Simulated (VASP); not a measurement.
# CsGeBr3 (P4mm) in VASP: single point with PBEsol

Aim: the single point of CsGeBr3 with PBEsol.

All numbers are computed with VASP 6.6.1; they aren't measurements. Logs are shortened: lines on timing, memory, paths and dates and some standing lists are left out, and cuts for length are marked.

### Step 1. The cell of the first run

It takes space group P4mm (No. 99, tetragonal). Conventional cell: a = 5.533 Å, b = 5.533 Å, c = 5.533 Å, α = 90.00°, β = 90.00°, γ = 90.00°. Within 5.0 Å of Cs (site symmetry 4mm) lie 12 Br at 3.83 to 4.00 Å and 8 Ge at 4.79 Å. Ge (site symmetry 4mm) has 6 Br at 2.64 to 2.89 Å within 3.5 Å. Br (site symmetry 2mm) has 2 Ge at 2.77 Å and 4 Cs at 3.83 to 4.00 Å and 8 Br at 3.91 Å within 4.1 Å. Within 3.5 Å of Br (site symmetry 4mm) lie 2 Ge at 2.64 to 2.89 Å.

### Step 2. Single point, PBEsol (all Br atoms moved +0.125 Å, as atom 3 along Cartesian [0 1 0])

INCAR

```
  PREC = Accurate
  ENCUT = 520
  EDIFF = 1E-7
  ISMEAR = 0
  SIGMA = 0.05
  LREAL = F
  LASPH = T
  NELM = 100
  ALGO = Normal
  ISIF = 2
  LWAVE = F
  LCHARG = F
  GGA = PS
  NBANDS = 30
```

KPOINTS

```
regular mesh
0
Gamma
  6 6 6
```

POSCAR

```
CsGeBr3
1.0
    5.5333271400      0.0000000000      0.0000000000
    0.0000000000      5.5333271400      0.0000000000
    0.0000000000      0.0000000000      5.5333271400
Cs Ge Br
1 1 3
Direct
    0.0000000000      0.0000000000      0.0000000000
    0.5000000000      0.5000000000      0.5000000000
    0.5000000000      0.5225903867      0.0000000000
    0.5000000000      0.0225903867      0.5000000000
    0.0000000000      0.5225903867      0.5000000000
```

Potentials or basis: VASP PAW PBE potentials, release 64 (Cs_sv, Ge_d, Br).

Started as:

```sh
$ cat potpaw_PBE.64/Cs_sv/POTCAR potpaw_PBE.64/Ge_d/POTCAR potpaw_PBE.64/Br/POTCAR > POTCAR
$ mpirun -np 1 vasp_std > vasp.out
```

OUTCAR:

```text
PREC = Accurate
   ENCUT = 520
   EDIFF = 1E-7
   ISMEAR = 0
   LREAL = F
   LASPH = T
   NELM = 100
   ISIF = 2
   GGA = PS

 ion  position               nearest neighbor table
   1  0.000  0.000  0.000-
   2  0.500  0.500  0.500-   4 2.64   3 2.77   5 2.77   3 2.77   5 2.77
   3  0.500  0.523  0.000-   2 2.77   2 2.77
   4  0.500  0.023  0.500-   2 2.64
   5  0.000  0.523  0.500-   2 2.77   2 2.77

  LATTYP: Found a simple cubic cell.
 ALAT       =     5.5333271400

  Lattice vectors:

 A1 = (   5.5333271400,   0.0000000000,   0.0000000000)
 A2 = (   0.0000000000,   5.5333271400,   0.0000000000)
 A3 = (   0.0000000000,   0.0000000000,   5.5333271400)

Analysis of symmetry for initial positions (statically):
=====================================================================
 Subroutine PRICEL returns:
 Original cell was already a primitive cell.

 Routine SETGRP: Setting up the symmetry group for a
 simple cubic supercell.

 Subroutine GETGRP returns: Found  8 space group operations
 (whereof  8 operations were pure point group operations)
 out of a pool of 48 trial point group operations.

The static configuration has the point symmetry C_4v.

Analysis of symmetry for dynamics (positions and initial velocities):
=====================================================================
 Subroutine PRICEL returns:
 Original cell was already a primitive cell.

 Routine SETGRP: Setting up the symmetry group for a
 simple cubic supercell.

 Subroutine GETGRP returns: Found  8 space group operations
 (whereof  8 operations were pure point group operations)
 out of a pool of 48 trial point group operations.

The dynamic configuration has the point symmetry C_4v.

 Subroutine INISYM returns: Found  8 space group operations
 (whereof  8 operations are pure point group operations),
 and found     1 'primitive' translations

----------------------------------------------------------------------------------------

                                     Primitive cell

  volume of cell :     169.4178

  direct lattice vectors                    reciprocal lattice vectors
     5.533327140  0.000000000  0.000000000     0.180723094  0.000000000  0.000000000
     0.000000000  5.533327140  0.000000000     0.000000000  0.180723094  0.000000000
     0.000000000  0.000000000  5.533327140     0.000000000  0.000000000  0.180723094

  length of vectors
     5.533327140  5.533327140  5.533327140     0.180723094  0.180723094  0.180723094

  position of ions in fractional coordinates (direct lattice)
     0.000000000  0.000000000  0.000000000
     0.500000000  0.500000000  0.500000000
     0.500000000  0.522590387  0.000000000
     0.500000000  0.022590387  0.500000000
     0.000000000  0.522590387  0.500000000

  ion indices of the primitive-cell ions
   primitive index   ion index
                 1           1
                 2           2
                 3           3
                 4           4
                 5           5

----------------------------------------------------------------------------------------

 KPOINTS: regular mesh

Automatic generation of k-mesh.
 Grid dimensions read from file:
 generate k-points for:    6    6    6

 Generating k-lattice:

  Cartesian coordinates                     Fractional coordinates (reciprocal lattice)
     0.030120516  0.000000000  0.000000000     0.166666667  0.000000000  0.000000000
     0.000000000  0.030120516  0.000000000     0.000000000  0.166666667  0.000000000
     0.000000000  0.000000000  0.030120516     0.000000000  0.000000000  0.166666667

  Length of vectors
     0.030120516  0.030120516  0.030120516

  Shift w.r.t. Gamma in fractional coordinates (k-lattice)
     0.000000000  0.000000000  0.000000000

 Subroutine IBZKPT returns following result:
 ===========================================

 Found     40 irreducible k-points:

 Following reciprocal coordinates:
            Coordinates               Weight
  0.000000  0.000000  0.000000      1.000000
  0.166667  0.000000  0.000000      4.000000
  0.000000  0.166667  0.000000      2.000000
  0.333333  0.000000  0.000000      4.000000
  0.000000  0.333333  0.000000      2.000000
  0.500000  0.000000  0.000000      2.000000
[... 16 lines left out ...]
  0.166667  0.166667  0.166667      8.000000
  0.333333  0.166667  0.166667     16.000000
 [... further k-points ...]
   k-points           NKPTS =     40   k-points in BZ     NKDIM =     40   number of bands    NBANDS=     30
   number of dos      NEDOS =    301   number of ions     NIONS =      5
   total plane-waves  NPLWV =  74088
   dimension x,y,z NGX =    42 NGY =   42 NGZ =   42
   dimension x,y,z NGXF=    84 NGYF=   84 NGZF=   84
   ions per type =               1   1   3
   NGX,Y,Z   is equivalent  to a cutoff of  12.62, 12.62, 12.62 a.u.
   NGXF,Y,Z  is equivalent  to a cutoff of  25.24, 25.24, 25.24 a.u.
 SYSTEM =  unknown system
   PREC   = accura    normal or accurate (medium, high low for compatibility)
   ISTART =      0    job   : 0-new  1-cont  2-samecut
   ICHARG =      2    charge: 1-file 2-atom 10-const
   ISPIN  =      1    spin polarized calculation?
   LNONCOLLINEAR =      F non collinear calculations
   LSORBIT =      F    spin-orbit coupling
   LASPH  =      T    aspherical Exc in radial PAW
   ENCUT  =  520.0 eV  38.22 Ry    6.18 a.u.  10.29 10.29 10.29*2*pi/ulx,y,z
   NELM   =    100;   NELMIN=  2; NELMDL= -5     # of ELM steps
   EDIFF  = 0.1E-06   stopping-criterion for ELM
   LREAL  =      F    real-space projection
   EDIFFG = 0.1E-05   stopping-criterion for IOM
   NSW    =      0    number of steps for IOM
   IBRION =     -1    ionic relax: 0-MD 1-quasi-New 2-CG
   NFREE  =      0    steps in history (QN), initial steepest desc. (CG)
   ISIF   =      2    stress and relaxation
   ISYM   =      2    0-nonsym 1-usesym 2-fastsym
   POTIM  = 0.5000    time-step for ionic-motion
   TEBEG  =    0.0;   TEEND  =   0.0 temperature during run
   PSTRESS=    0.0 pullay stress
   NELECT =      44.0000    total number of electrons
   NUPDOWN=      -1.0000    fix difference up-down
   EMIN   =  10.00;   EMAX   =-10.00  energy-range for DOS
   EFERMI =   0.00;   METHOD = LEGACY
   ISMEAR =     0;   SIGMA  =   0.05  broadening in eV -4-tet -1-fermi 0-gaus
   EFERMI_NEDOS =   21; number of points for ismear=-14 and -15
   IALGO  =     38    algorithm
   IMIX   =      4    mixing-type and parameters
     AMIX     =   0.40;   BMIX     =  1.00
     AMIX_MAG =   1.60;   BMIX_MAG =  1.00
  volume/ion in A,a.u.               =      33.88       228.66
  Fermi-wavevector in a.u.,A,eV,Ry     =   1.044494  1.973808 14.843523  1.090968
  Thomas-Fermi vector in A             =   2.179249
   LORBIT       =      0    0 simple, 1 ext, 2 COOP (PROOUT), +10 PAW based schemes
   GGA     = PS    functional components
   LHFCALC =     F    Hartree Fock is set to
   AEXX    =    0.0000 exact exchange contribution
   IVDW    =     0    specifies the selected vdW correction
   LEPSILON=     F    determine dielectric tensor
   LRPA    =     F    only Hartree local field effects (RPA)
 non-spin polarized calculation
 Gauss-broadening in eV      SIGMA  =   0.05
  energy-cutoff  :      520.00
  volume of cell :      169.42
 maximum number of plane-waves:      4632
 NGX is ok and might be reduce to    42
   NGX = 21   NGY = 21   NGZ = 21

 number of electron      44.0000013 magnetization

 Free energy of the ion-electron system (eV)
  ---------------------------------------------------
  ext. energy  EPLUGINS =         0.00000000
  ---------------------------------------------------
  free energy    TOTEN  =       -17.00943375 eV

  energy without entropy =      -17.00943375  energy(sigma->0) =      -17.00943375

 E-fermi :   2.1371     XC(G=0):  -8.4365

 val. band max:        1.8638932733   @ k =   0.5000   0.5000   0.5000
 cond. band min:       2.3873371890   @ k =   0.5000   0.5000   0.5000
 fundamental gap:      0.5234439157
 Fermi energy:         2.1370824604

 k-point     1 :       0.0000    0.0000    0.0000
  band No.  band energies     occupation
      1     -23.3926      2.00000
      2     -23.3893      2.00000
      3     -23.3815      2.00000
      4     -23.3776      2.00000
      5     -23.3776      2.00000
      6     -19.5544      2.00000
[... 22 lines left out ...]
     29       7.2416      0.00000
     30       7.2456      0.00000

 k-point     2 :       0.1667    0.0000    0.0000
  band No.  band energies     occupation
      1     -23.3924      2.00000
      2     -23.3893      2.00000
      3     -23.3815      2.00000
      4     -23.3776      2.00000
      5     -23.3776      2.00000
      6     -19.5535      2.00000
[... 22 lines left out ...]
     29       6.6219      0.00000
     30       7.2249      0.00000

 k-point     3 :       0.0000    0.1667    0.0000
  band No.  band energies     occupation
      1     -23.3926      2.00000
      2     -23.3890      2.00000
      3     -23.3815      2.00000
      4     -23.3776      2.00000
      5     -23.3776      2.00000
      6     -19.5535      2.00000
[... 22 lines left out ...]
     29       6.3213      0.00000
     30       7.2541      0.00000

 k-point     4 :       0.3333    0.0000    0.0000
  band No.  band energies     occupation
      1     -23.3920      2.00000
      2     -23.3891      2.00000
      3     -23.3815      2.00000
      4     -23.3776      2.00000
      5     -23.3776      2.00000
      6     -19.5516      2.00000
[... 616 lines left out ...]
     29       8.0702      0.00000
     30       8.0704      0.00000

 k-point    23 :       0.1667    0.1667    0.1667
  band No.  band energies     occupation
      1     -23.3921      2.00000
      2     -23.3889      2.00000
      3     -23.3815      2.00000
      4     -23.3776      2.00000
      5     -23.3776      2.00000
      6     -19.5518      2.00000
[... 22 lines left out ...]
     29       6.9666      0.00000
     30       7.0923      0.00000

 k-point    24 :       0.3333    0.1667    0.1667
  band No.  band energies     occupation
      1     -23.3917      2.00000
      2     -23.3887      2.00000
      3     -23.3815      2.00000
      4     -23.3776      2.00000
      5     -23.3776      2.00000
      6     -19.5501      2.00000
[... 22 lines left out ...]
     29       7.3775      0.00000
     30       7.7443      0.00000

 [... further k-points ...]

------------------------ aborting loop because EDIFF is reached ----------------------------------------

  FORCE on cell =-STRESS in cart. coord.  units (eV):
  Direction    XX          YY          ZZ          XY          YZ          ZX
  --------------------------------------------------------------------------------------
  -------------------------------------------------------------------------------------
  Total       -0.7459173     -0.5605967     -0.7459173      0.0000000      0.0000000      0.0000000
  in kB       -7.0541100     -5.3015401     -7.0541100      0.0000000      0.0000000      0.0000000
  external PRESSURE =      -6.4699201 kB  Pullay stress =       0.0000000 kB

 VOLUME and BASIS-vectors are now :
 -----------------------------------------------------------------------------
  energy-cutoff  :      520.00
  volume of cell :      169.42
      direct lattice vectors                 reciprocal lattice vectors
     5.533327140  0.000000000  0.000000000     0.180723094  0.000000000  0.000000000
     0.000000000  5.533327140  0.000000000     0.000000000  0.180723094  0.000000000
     0.000000000  0.000000000  5.533327140     0.000000000  0.000000000  0.180723094

 POSITION                                       TOTAL-FORCE (eV/Angst)
 -----------------------------------------------------------------------------------
      0.00000      0.00000      0.00000         0.000000      0.047428     -0.000000
      2.76666      2.76666      2.76666         0.000000     -0.071382     -0.000000
      2.76666      2.89166      0.00000         0.000000     -0.045273     -0.000000
      2.76666      0.12500      2.76666         0.000000      0.114501      0.000000
      0.00000      2.89166      2.76666         0.000000     -0.045273     -0.000000
 -----------------------------------------------------------------------------------
    total drift:                                0.000000      0.000230      0.000001

  FREE ENERGIE OF THE ION-ELECTRON SYSTEM (eV)
  ---------------------------------------------------
  free  energy   TOTEN  =       -17.0094337465 eV

  energy  without entropy=      -17.0094337465  energy(sigma->0) =      -17.00943375
```

Run time: 87 s. Hardware: 1 thread of Intel Xeon 6975P-C (Granite Rapids), shared host; peak memory 0.37 GiB.

Results:

- Free energy: -17.0094 eV
- Pressure: -0.6 GPa
- Largest force: 0.115 eV/Å
- Band gap on the k mesh: 0.52 eV

Forces on the atoms (eV/Å):
```
Cs   0.000  0.047  0.000
Ge   0.000 -0.071  0.000
Br   0.000 -0.045  0.000
Br   0.000  0.115  0.000
Br   0.000 -0.045  0.000
```

Caveat: the cell differs from its parent crystal (all Br atoms moved +0.125 Å, as atom 3 along Cartesian [0 1 0]); the PAW data sets were made with another functional, which shifts forces and pressure a little; spin-orbit coupling is left out, which moves the levels of the heavy elements. A k mesh can miss the band edges.
